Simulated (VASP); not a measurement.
# Band-edge properties of CuCl, part 7 of 9

Wanted: where the band edges of CuCl lie, how heavy the carriers are and how strain moves the gap. The start is a computed cell from the Materials Project.

VASP 6.6.1, plane waves and PAW; the level of theory is named at each step.

So far, least gap on mesh and path (eV): step 3 (bands on a dense mesh, LDA) 0.439; step 5 (bands with spin-orbit coupling, LDA, spin-orbit coupling) 0.383; step 8 (bands on the mesh of the strain series, LDA) 0.438; step 10 (bands of the strained cell, strain hydrostatic -0.5 %, LDA) 0.468; step 12 (bands of the strained cell, strain hydrostatic 0.5 %, LDA) 0.411.

**14. Bands of the strained cell, strain along x -0.5 %**

Level of this step: LDA; plane waves and PAW (Cu, Cl) (VASP).

The input, INCAR:

```
SYSTEM = CuCl
PREC = Accurate
ENCUT = 400
EDIFF = 1E-06
NELM = 100
ISMEAR = 0
SIGMA = 0.02
LREAL = .FALSE.
ALGO = Normal
GGA = CA
NBANDS = 21
LASPH = .TRUE.
LORBIT = 11
LWAVE = .FALSE.
LCHARG = .FALSE.
KPAR = 4
ISIF = 2
```

The input, POSCAR:

```
CuCl
1.0
    1.9075732498      1.1068722900      3.0685600000
   -1.9075732498      1.1068722900      3.0685600000
    0.0000000000     -2.2137445810      3.0685600000
Cu Cl
1 1
Direct
    0.9903570062      0.9903570062      0.9889594135
    0.2426429938      0.2426429938      0.2440405865
```

The input, KPOINTS:

```
Automatic mesh
0
Gamma
10 10 10
0 0 0
```

The input, KPOINTS_OPT:

```
Line mode
16
Line-mode
Reciprocal
  0.00000000   0.00000000   0.00000000 GAMMA
 -0.97140788  -0.97140788   0.03111100 Y

 -0.97140788  -0.97140788   0.03111100 Y
 -0.48793368  -0.48793368   0.51458519 F

 -0.48793368  -0.48793368   0.51458519 F
 -0.50000000  -0.50000000   0.50000000 L

 -0.50000000  -0.50000000   0.50000000 L
 -0.49750625  -0.50249375   0.50000000 I

  0.49750625  -0.49750625  -0.50000000 I1
  0.00000000   0.00000000  -0.50000000 Z

  0.00000000   0.00000000  -0.50000000 Z
 -1.45488207  -1.45488207  -1.45236319 H

 -1.45488207  -1.45488207  -1.45236319 H
 -0.51206632  -0.51206632   0.48541481 F1

  1.45488207   0.45488207   1.45236319 H1
  0.97140788  -0.02859212   0.96888900 Y1

  0.97140788  -0.02859212   0.96888900 Y1
  0.50000000  -0.50000000   0.00000000 X

  0.50000000  -0.50000000   0.00000000 X
  0.00000000   0.00000000   0.00000000 GAMMA

  0.00000000   0.00000000   0.00000000 GAMMA
  0.00000000  -0.50000000   0.50000000 N

  0.00000000  -0.50000000   0.00000000 M
  0.00000000   0.00000000   0.00000000 GAMMA
```

PAW data sets: Cu and Cl (LDA family, release 64).

Command:

```
mpirun -np 4 vasp_std
```

Output:

```text
[... set-up lines as in an earlier step ...]
 entering main loop
       N       E                     dE             d eps       ncg     rms          rms(c)
DAV:   1     0.110865600552E+03    0.11087E+03   -0.67271E+03 12449   0.887E+02
DAV:   2     0.196496680828E+01   -0.10890E+03   -0.95870E+02 12706   0.218E+02
DAV:   3    -0.777236259342E+01   -0.97373E+01   -0.94955E+01 14632   0.655E+01
DAV:   4    -0.797551953975E+01   -0.20316E+00   -0.20275E+00 14048   0.898E+00
[...]
DAV:  10    -0.774188407948E+01   -0.79742E-05   -0.30632E-04 17125   0.243E-01    0.225E-02
DAV:  11    -0.774188841957E+01   -0.43401E-05   -0.12789E-05 16778   0.280E-02    0.103E-02
DAV:  12    -0.774188823251E+01    0.18705E-06   -0.15223E-07  9280   0.887E-03
   1 F= -.77418882E+01 E0= -.77418882E+01  d E =-.435573E-39
 Start KPOINTS_OPT (optional k-point list driver)
k-point batch [1-192\192]
       N       E                     dE             ncg
DAV:   1     0.236976255201E+05   -0.52969E+05     8597
DAV:   2     0.274283217027E+04   -0.20955E+05     8752
DAV:   3     0.803287572820E+03   -0.19395E+04     9406
DAV:   4     0.761284416905E+03   -0.42003E+02     9698
[...]
DAV:   8     0.760240981613E+03   -0.40236E-04     8229
DAV:   9     0.760240979911E+03   -0.17021E-05     6372
DAV:  10     0.760240979558E+03   -0.35302E-06     6432
```

It took 2.7 min on 4 MPI ranks of AMD EPYC 7R43, shared host; peak memory 1.2 GiB.

Parts of OUTCAR (step 14):

```text
  Total       -1.4467386     -1.4938420     -1.2676986      0.0000000      0.0077347      0.0000000
  in kB      -59.6260495    -61.5673754    -52.2470737      0.0000000      0.3187804      0.0000000
  external PRESSURE =     -57.8134995 kB  Pullay stress =       0.0000000 kB

 POSITION                                       TOTAL-FORCE (eV/Angst)
 -----------------------------------------------------------------------------------
      0.00000      0.00309      9.11262         0.000000      0.000084      0.000105
      0.00000     -0.00309      2.23798         0.000000     -0.000084     -0.000105
 -----------------------------------------------------------------------------------
    total drift:                                0.000000     -0.000086     -0.000411

  FREE ENERGIE OF THE ION-ELECTRON SYSTEM (eV)
  ---------------------------------------------------
  free  energy   TOTEN  =        -7.7418882325 eV

  energy  without entropy=       -7.7418882325  energy(sigma->0) =       -7.74188823

[... 1 part as in an earlier step ...]

[... 2 further parts left out ...]
[key lines of the parts left out:]
E-fermi :   3.9086
```

Within 0.02 Å the cell has space group R3m; at a tight tolerance a small distortion makes it Cm. The path was typed for another setting of this lattice: F, F1, H, H1, I, I1, L, N, X, Y and Y1 lie outside the first zone, so these labels don't mark the standard points and true extrema may be missed.

**15. Strained cell, atoms relaxed, strain along x 0.5 %**

Changes to INCAR since step 14:

```diff
@@ -10,3 +10,3 @@
 GGA = CA
-NBANDS = 21
+NBANDS = 15
 LASPH = .TRUE.
@@ -16,2 +16,5 @@
 KPAR = 4
+IBRION = 2
+NSW = 30
 ISIF = 2
+EDIFFG = -0.003
```

The input, POSCAR:

```
CuCl
1.0
    1.9267448402      1.1068722900      3.0685600000
   -1.9267448402      1.1068722900      3.0685600000
    0.0000000000     -2.2137445810      3.0685600000
Cu Cl
1 1
Direct
    0.9896649830      0.9896649830      0.9896649830
    0.2433350170      0.2433350170      0.2433350170
```

KPOINTS is that of step 14.

Command:

```
mpirun -np 4 vasp_std
```

Output:

```text
[... set-up lines as in an earlier step ...]
 entering main loop
       N       E                     dE             d eps       ncg     rms          rms(c)
DAV:   1     0.102767943706E+03    0.10277E+03   -0.72438E+03  8506   0.123E+03
DAV:   2     0.120631359109E-01   -0.10276E+03   -0.94079E+02  9090   0.248E+02
DAV:   3    -0.775438604696E+01   -0.77664E+01   -0.76519E+01 11134   0.742E+01
DAV:   4    -0.795345136232E+01   -0.19907E+00   -0.19892E+00  9991   0.117E+01
[...]
DAV:  11    -0.772749614685E+01   -0.61612E-05   -0.26224E-05 13481   0.685E-02    0.103E-02
DAV:  12    -0.772749432449E+01    0.18224E-05   -0.30393E-06 12800   0.235E-02    0.557E-03
DAV:  13    -0.772749417660E+01    0.14788E-06   -0.10147E-06  6848   0.213E-02
   1 F= -.77274942E+01 E0= -.77274942E+01  d E =-.772749E+01
[...]
2 F= -.77275004E+01 E0= -.77275004E+01  d E =-.622712E-05
[...]
3 F= -.77275143E+01 E0= -.77275143E+01  d E =-.201051E-04
[...]
4 F= -.77275191E+01 E0= -.77275191E+01  d E =-.249495E-04
[...]
reached required accuracy - stopping structural energy minimisation
```

The job ended after 2.9 min (4 MPI ranks; peak memory 0.73 GiB; 11 min of CPU time).

Parts of OUTCAR (step 15):

```text
  Total       -1.6188151     -1.5768040     -1.3324833      0.0000000     -0.0054188      0.0000000
  in kB      -66.0541705    -64.3399476    -54.3706790      0.0000000     -0.2211088      0.0000000
  external PRESSURE =     -61.5882657 kB  Pullay stress =       0.0000000 kB

 POSITION                                       TOTAL-FORCE (eV/Angst)
 -----------------------------------------------------------------------------------
      0.00000     -0.00368      9.10903         0.000000      0.001352      0.000586
      0.00000      0.00368      2.24157         0.000000     -0.001352     -0.000586
 -----------------------------------------------------------------------------------
    total drift:                                0.000000      0.000603     -0.000165

  FREE ENERGIE OF THE ION-ELECTRON SYSTEM (eV)
  ---------------------------------------------------
  free  energy   TOTEN  =        -7.7275191261 eV

  energy  without entropy=       -7.7275191261  energy(sigma->0) =       -7.72751913

[... 2 parts as in an earlier step ...]

[... 2 further parts left out ...]
[key lines of the parts left out:]
E-fermi :   3.7858
```

Hardly anything moved in the relaxation; the energy changed by under 0.2 meV an atom.

**16. Bands of the strained cell, strain along x 0.5 %**

Changes to INCAR since step 15:

```diff
@@ -10,3 +10,3 @@
 GGA = CA
-NBANDS = 15
+NBANDS = 21
 LASPH = .TRUE.
@@ -16,5 +16,2 @@
 KPAR = 4
-IBRION = 2
-NSW = 30
 ISIF = 2
-EDIFFG = -0.003
```

The input, POSCAR:

```
CuCl
1.0
    1.9267448402      1.1068722900      3.0685600000
   -1.9267448402      1.1068722900      3.0685600000
    0.0000000000     -2.2137445810      3.0685600000
Cu Cl
1 1
Direct
    0.9889464269      0.9889464269      0.9906107238
    0.2440535731      0.2440535731      0.2423892762
```

KPOINTS is that of step 15.

The input, KPOINTS_OPT:

```
Line mode
16
Line-mode
Reciprocal
  0.00000000   0.00000000   0.00000000 GAMMA
  0.96661071   0.96661071  -0.03090791 Y

  0.96661071   0.96661071  -0.03090791 Y
  0.49281598   0.49281598  -0.50470265 F

  0.49281598   0.49281598  -0.50470265 F
  1.44040545   1.44040545   1.44288682 H

  1.44040545   1.44040545   1.44288682 H
  0.00000000   0.00000000   0.50000000 Z

  0.00000000   0.00000000   0.50000000 Z
  0.50000000  -0.50000000   0.50000000 I

  0.50000000  -0.50000000   0.50000000 I
  0.50718402  -0.49281598   0.50470265 F1

 -0.44040545  -1.44040545  -1.44288682 H1
  0.03338929  -0.96661071  -0.96909209 Y1

  0.03338929  -0.96661071  -0.96909209 Y1
  0.50000000  -0.50000000   0.00000000 X

  0.50000000  -0.50000000   0.00000000 X
  0.00000000   0.00000000   0.00000000 GAMMA

  0.00000000   0.00000000   0.00000000 GAMMA
  0.50000000   0.00000000  -0.50000000 N

  0.50000000   0.00000000   0.00000000 M
  0.00000000   0.00000000   0.00000000 GAMMA
```

Command:

```
mpirun -np 4 vasp_std
```

Output:

```text
[... set-up lines as in an earlier step ...]
 entering main loop
       N       E                     dE             d eps       ncg     rms          rms(c)
DAV:   1     0.110144366807E+03    0.11014E+03   -0.67281E+03 12452   0.882E+02
DAV:   2     0.191107840111E+01   -0.10823E+03   -0.95040E+02 12720   0.216E+02
DAV:   3    -0.775346822290E+01   -0.96645E+01   -0.94219E+01 14580   0.654E+01
DAV:   4    -0.795713723989E+01   -0.20367E+00   -0.20325E+00 13976   0.897E+00
[...]
DAV:  10    -0.772751497409E+01   -0.81287E-05   -0.30317E-04 17174   0.243E-01    0.224E-02
DAV:  11    -0.772751936389E+01   -0.43898E-05   -0.12659E-05 16521   0.273E-02    0.986E-03
DAV:  12    -0.772751916360E+01    0.20029E-06   -0.15428E-07  9390   0.932E-03
   1 F= -.77275192E+01 E0= -.77275192E+01  d E =-.457083E-24
 Start KPOINTS_OPT (optional k-point list driver)
k-point batch [1-176\176]
       N       E                     dE             ncg
DAV:   1     0.219974833215E+05   -0.45531E+05     7790
DAV:   2     0.276333114021E+04   -0.19234E+05     7967
DAV:   3     0.100162804149E+04   -0.17617E+04     8737
DAV:   4     0.963260956547E+03   -0.38367E+02     8718
[...]
DAV:   8     0.962288218265E+03   -0.45681E-04     7358
DAV:   9     0.962288216267E+03   -0.19976E-05     5973
DAV:  10     0.962288215836E+03   -0.43076E-06     5681
```

The job ended after 2.7 min (4 MPI ranks; peak memory 1.2 GiB).

OUTCAR, selected parts (step 16):

```text
  Total       -1.6344867     -1.5902200     -1.3466367      0.0000000     -0.0062632      0.0000000
  in kB      -66.6936355    -64.8873760    -54.9481943      0.0000000     -0.2555618      0.0000000
  external PRESSURE =     -62.1764020 kB  Pullay stress =       0.0000000 kB

 POSITION                                       TOTAL-FORCE (eV/Angst)
 -----------------------------------------------------------------------------------
      0.00000     -0.00368      9.10903         0.000000      0.001839      0.000888
      0.00000      0.00368      2.24157         0.000000     -0.001839     -0.000888
 -----------------------------------------------------------------------------------
    total drift:                                0.000000      0.000183     -0.000251

  FREE ENERGIE OF THE ION-ELECTRON SYSTEM (eV)
  ---------------------------------------------------
  free  energy   TOTEN  =        -7.7275191636 eV

  energy  without entropy=       -7.7275191636  energy(sigma->0) =       -7.72751916

[... 2 parts as in an earlier step ...]

[... 1 further part left out ...]
[key lines of the parts left out:]
E-fermi :   3.7630
```

The path was typed for another setting of this lattice: F, F1, H, H1, I, N, X, Y and Y1 lie outside the first zone, so these labels don't mark the standard points and true extrema may be missed.

The electronic bands at the labelled points (eV, zero at the valence-band top; v1 is the highest filled band, c1 the lowest empty one):

```csv
point,v4,v3,v2,v1,c1,c2,c3,c4
Γ,-1.58,-0.03,0.00,0.00,0.43,6.57,6.62,6.93
0.53 of the way,-1.45,-1.39,-1.18,-1.16,3.31,4.44,8.61,10.80
Y,-1.58,-0.08,-0.01,-0.01,0.50,6.59,6.63,6.89
0.53 of the way,-1.58,-1.00,-0.33,-0.32,2.31,6.08,7.12,7.14
F,-1.50,-1.42,-0.59,-0.57,2.70,6.83,6.98,7.00
0.53 of the way,-1.50,-1.44,-0.63,-0.55,2.82,6.65,7.16,7.20
H,-1.51,-1.39,-0.56,-0.55,2.68,6.72,7.00,7.02
0.53 of the way,-1.46,-0.91,-0.81,-0.76,3.18,4.71,7.78,8.63
Z,-1.50,-1.45,-0.64,-0.56,2.82,6.68,7.15,7.19
0.47 of the way,-1.67,-1.40,-1.20,-0.84,4.99,5.26,7.31,7.78
I,-1.50,-1.42,-0.59,-0.57,2.70,6.83,6.98,7.00
0.47 of the way,-1.50,-1.42,-0.59,-0.57,2.70,6.83,6.98,7.00
F1,-1.50,-1.42,-0.59,-0.57,2.70,6.83,6.98,7.00
jump to H1,-1.51,-1.39,-0.56,-0.55,2.68,6.72,7.00,7.02
0.47 of the way,-1.59,-0.77,-0.21,-0.21,1.89,6.09,7.04,7.08
Y1,-1.58,-0.08,-0.01,-0.01,0.50,6.59,6.63,6.89
0.47 of the way,-1.52,-1.18,-0.99,-0.47,3.76,5.86,6.28,7.78
X,-1.46,-1.39,-1.18,-1.17,3.30,4.44,8.64,10.88
0.47 of the way,-1.62,-1.27,-1.08,-0.54,4.14,5.71,6.58,8.09
Γ,-1.58,-0.03,0.00,0.00,0.43,6.57,6.62,6.93
0.47 of the way,-1.55,-1.22,-0.98,-0.42,3.69,5.99,6.31,7.87
N,-1.47,-1.39,-1.18,-1.17,3.32,4.45,8.61,10.90
jump to M,-1.50,-1.46,-0.64,-0.57,2.85,6.66,7.19,7.22
0.47 of the way,-1.58,-0.98,-0.33,-0.30,2.25,5.96,7.22,7.34
Γ,-1.58,-0.03,0.00,0.00,0.43,6.57,6.62,6.93
```

Of the projections kept (Cu, Cl), the largest for each band there; the rest of the weight can lie on other orbitals:

```
point       v4       v3       v2       v1       c1       c2       c3       c4
    Γ  Cu 1.00  Cu 0.78  Cu 0.78  Cu 0.78  Cu 0.59  Cu 0.99  Cu 0.99  Cu 1.00
    Y  Cu 1.00  Cu 0.79  Cu 0.78  Cu 0.79  Cu 0.59  Cu 0.99  Cu 0.99  Cu 0.99
    F  Cu 1.00  Cu 0.99  Cu 0.86  Cu 0.85  Cu 0.77  Cl 0.72  Cu 0.94  Cu 0.93
    H  Cu 1.00  Cu 0.99  Cu 0.85  Cu 0.85  Cu 0.76  Cl 0.71  Cu 0.94  Cu 0.94
    Z  Cu 1.00  Cu 0.99  Cu 0.86  Cu 0.85  Cu 0.75  Cl 0.72  Cu 0.94  Cu 0.93
    I  Cu 1.00  Cu 0.99  Cu 0.86  Cu 0.85  Cu 0.77  Cl 0.72  Cu 0.94  Cu 0.94
```

Between step 8 and this run (strain along x 0.5 %) the value for the least gap on mesh and path moves from 0.438 eV to 0.427 eV.

**17. Strained cell, atoms relaxed**

Changes to INCAR since step 16:

```diff
@@ -10,3 +10,3 @@
 GGA = CA
-NBANDS = 21
+NBANDS = 15
 LASPH = .TRUE.
@@ -16,2 +16,5 @@
 KPAR = 4
+IBRION = 2
+NSW = 30
 ISIF = 2
+EDIFFG = -0.003
```

The input, POSCAR:

```
CuCl
1.0
    1.9171590450      1.1013379286      3.0685600000
   -1.9171590450      1.1013379286      3.0685600000
    0.0000000000     -2.2026758581      3.0685600000
Cu Cl
1 1
Direct
    0.9896649830      0.9896649830      0.9896649830
    0.2433350170      0.2433350170      0.2433350170
```

KPOINTS is that of step 16.

Command:

```
mpirun -np 4 vasp_std
```

Output:

```text
[... set-up lines as in an earlier step ...]
 entering main loop
       N       E                     dE             d eps       ncg     rms          rms(c)
DAV:   1     0.102360475379E+03    0.10236E+03   -0.72575E+03  8536   0.123E+03
DAV:   2     0.624099824095E-01   -0.10230E+03   -0.93687E+02  8999   0.247E+02
DAV:   3    -0.777006021791E+01   -0.78325E+01   -0.77190E+01 11179   0.751E+01
DAV:   4    -0.797180074176E+01   -0.20174E+00   -0.20161E+00  9876   0.118E+01
[...]
DAV:  11    -0.774184446202E+01   -0.61318E-05   -0.27282E-05 13614   0.716E-02    0.104E-02
DAV:  12    -0.774184259442E+01    0.18676E-05   -0.32201E-06 12925   0.231E-02    0.589E-03
DAV:  13    -0.774184241206E+01    0.18236E-06   -0.95491E-07  6648   0.219E-02
   1 F= -.77418424E+01 E0= -.77418424E+01  d E =-.774184E+01
[...]
2 F= -.77418533E+01 E0= -.77418533E+01  d E =-.108651E-04
[...]
3 F= -.77418760E+01 E0= -.77418760E+01  d E =-.336037E-04
[...]
4 F= -.77418758E+01 E0= -.77418758E+01  d E =-.333813E-04
[...]
5 F= -.77418833E+01 E0= -.77418833E+01  d E =-.408619E-04
[...]
reached required accuracy - stopping structural energy minimisation
```

It took 3.1 min on 4 MPI ranks; peak memory 0.76 GiB.

Parts of OUTCAR (step 17):

```text
  Total       -1.4779456     -1.4300856     -1.2517484      0.0000000     -0.0078304      0.0000000
  in kB      -60.9122179    -58.9397108    -51.5897029      0.0000000     -0.3227225      0.0000000
  external PRESSURE =     -57.1472106 kB  Pullay stress =       0.0000000 kB

 POSITION                                       TOTAL-FORCE (eV/Angst)
 -----------------------------------------------------------------------------------
      0.00000     -0.00326      9.11269         0.000000      0.000565     -0.000254
      0.00000      0.00326      2.23791         0.000000     -0.000565      0.000254
 -----------------------------------------------------------------------------------
    total drift:                                0.000000     -0.001216      0.000272

  FREE ENERGIE OF THE ION-ELECTRON SYSTEM (eV)
  ---------------------------------------------------
  free  energy   TOTEN  =        -7.7418832740 eV

  energy  without entropy=       -7.7418832740  energy(sigma->0) =       -7.74188327

[... 2 parts as in an earlier step ...]

[... 2 further parts left out ...]
[key lines of the parts left out:]
E-fermi :   3.8765
```

**18. Bands of the strained cell**

Changes to INCAR since step 17:

```diff
@@ -10,3 +10,3 @@
 GGA = CA
-NBANDS = 15
+NBANDS = 21
 LASPH = .TRUE.
@@ -16,5 +16,2 @@
 KPAR = 4
-IBRION = 2
-NSW = 30
 ISIF = 2
-EDIFFG = -0.003
```

The input, POSCAR:

```
CuCl
1.0
    1.9171590450      1.1013379286      3.0685600000
   -1.9171590450      1.1013379286      3.0685600000
    0.0000000000     -2.2026758581      3.0685600000
Cu Cl
1 1
Direct
    0.9894045982      0.9894045982      0.9908868401
    0.2435954018      0.2435954018      0.2421131599
```

KPOINTS is that of step 17.

The input, KPOINTS_OPT:

```
Line mode
16
Line-mode
Reciprocal
  0.00000000   0.00000000   0.00000000 GAMMA
  0.97296349   0.97296349  -0.02454276 Y

  0.97296349   0.97296349  -0.02454276 Y
  0.49271578   0.49271578  -0.50479047 F

  0.49271578   0.49271578  -0.50479047 F
  1.45321119   1.45321119   1.45570494 H

  1.45321119   1.45321119   1.45570494 H
  0.00000000   0.00000000   0.50000000 Z

  0.00000000   0.00000000   0.50000000 Z
  0.50000000  -0.50000000   0.50000000 I

  0.50000000  -0.50000000   0.50000000 I
  0.50728422  -0.49271578   0.50479047 F1

 -0.45321119  -1.45321119  -1.45570494 H1
  0.02703651  -0.97296349  -0.97545724 Y1

  0.02703651  -0.97296349  -0.97545724 Y1
  0.50000000  -0.50000000   0.00000000 X

  0.50000000  -0.50000000   0.00000000 X
  0.00000000   0.00000000   0.00000000 GAMMA

  0.00000000   0.00000000   0.00000000 GAMMA
  0.50000000   0.00000000  -0.50000000 N

  0.50000000   0.00000000   0.00000000 M
  0.00000000   0.00000000   0.00000000 GAMMA
```

Command:

```
mpirun -np 4 vasp_std
```

Output:

```text
[... set-up lines as in an earlier step ...]
 entering main loop
       N       E                     dE             d eps       ncg     rms          rms(c)
DAV:   1     0.109496772679E+03    0.10950E+03   -0.67504E+03 12578   0.888E+02
DAV:   2     0.184966078643E+01   -0.10765E+03   -0.94870E+02 12684   0.217E+02
DAV:   3    -0.777327692531E+01   -0.96229E+01   -0.93751E+01 14661   0.652E+01
DAV:   4    -0.797549548033E+01   -0.20222E+00   -0.20181E+00 13888   0.893E+00
[...]
DAV:  10    -0.774187866277E+01   -0.78594E-05   -0.30627E-04 17169   0.243E-01    0.226E-02
DAV:  11    -0.774188302393E+01   -0.43612E-05   -0.12898E-05 16927   0.285E-02    0.103E-02
DAV:  12    -0.774188282803E+01    0.19590E-06   -0.15824E-07  9320   0.910E-03
   1 F= -.77418828E+01 E0= -.77418828E+01  d E =-.775108E-36
 Start KPOINTS_OPT (optional k-point list driver)
k-point batch [1-176\176]
       N       E                     dE             ncg
DAV:   1     0.225717667106E+05   -0.45554E+05     7768
DAV:   2     0.319047771179E+04   -0.19381E+05     8025
DAV:   3     0.140906178085E+04   -0.17814E+04     8662
DAV:   4     0.137083724559E+04   -0.38225E+02     8866
[...]
DAV:   8     0.136987956656E+04   -0.48166E-04     7530
DAV:   9     0.136987956434E+04   -0.22261E-05     5921
DAV:  10     0.136987956386E+04   -0.47715E-06     5771
```

It took 2.7 min on 4 MPI ranks; peak memory 1.2 GiB; 11 min of CPU time.

Parts of OUTCAR (step 18):

```text
  Total       -1.4935882     -1.4474757     -1.2675104      0.0000000     -0.0072593      0.0000000
  in kB      -61.5569171    -59.6564312    -52.2393205      0.0000000     -0.2991857      0.0000000
  external PRESSURE =     -57.8175563 kB  Pullay stress =       0.0000000 kB

 POSITION                                       TOTAL-FORCE (eV/Angst)
 -----------------------------------------------------------------------------------
      0.00000     -0.00326      9.11269         0.000000      0.000478     -0.000085
      0.00000      0.00326      2.23791         0.000000     -0.000478      0.000085
 -----------------------------------------------------------------------------------
    total drift:                               -0.000000      0.000013     -0.000379

  FREE ENERGIE OF THE ION-ELECTRON SYSTEM (eV)
  ---------------------------------------------------
  free  energy   TOTEN  =        -7.7418828280 eV

  energy  without entropy=       -7.7418828280  energy(sigma->0) =       -7.74188283

[... 2 parts as in an earlier step ...]

[... 1 further part left out ...]
[key lines of the parts left out:]
E-fermi :   3.9000
```

The run ends at a pressure of -5.78 GPa, with forces up to 4.9e-4 eV/Å.

(Part 7 of 9 ends here.)

[Lines on the potential files, build, host, timing and source positions are cut from VASP's logs without a mark.]

[Logs are printed without paths, hosts, clocks, repeated set-up lines and the standing remarks that a program may print on its own settings, such as how far it seeks lower states.]

[Hosts, paths, dates, database ids (printed as entryN), source tags and the programs' standing remarks are cut or masked in the printed files.]

[In band tables of VASP the shares of atoms and orbitals are scaled to a sum of 1 inside the atoms' spheres.]
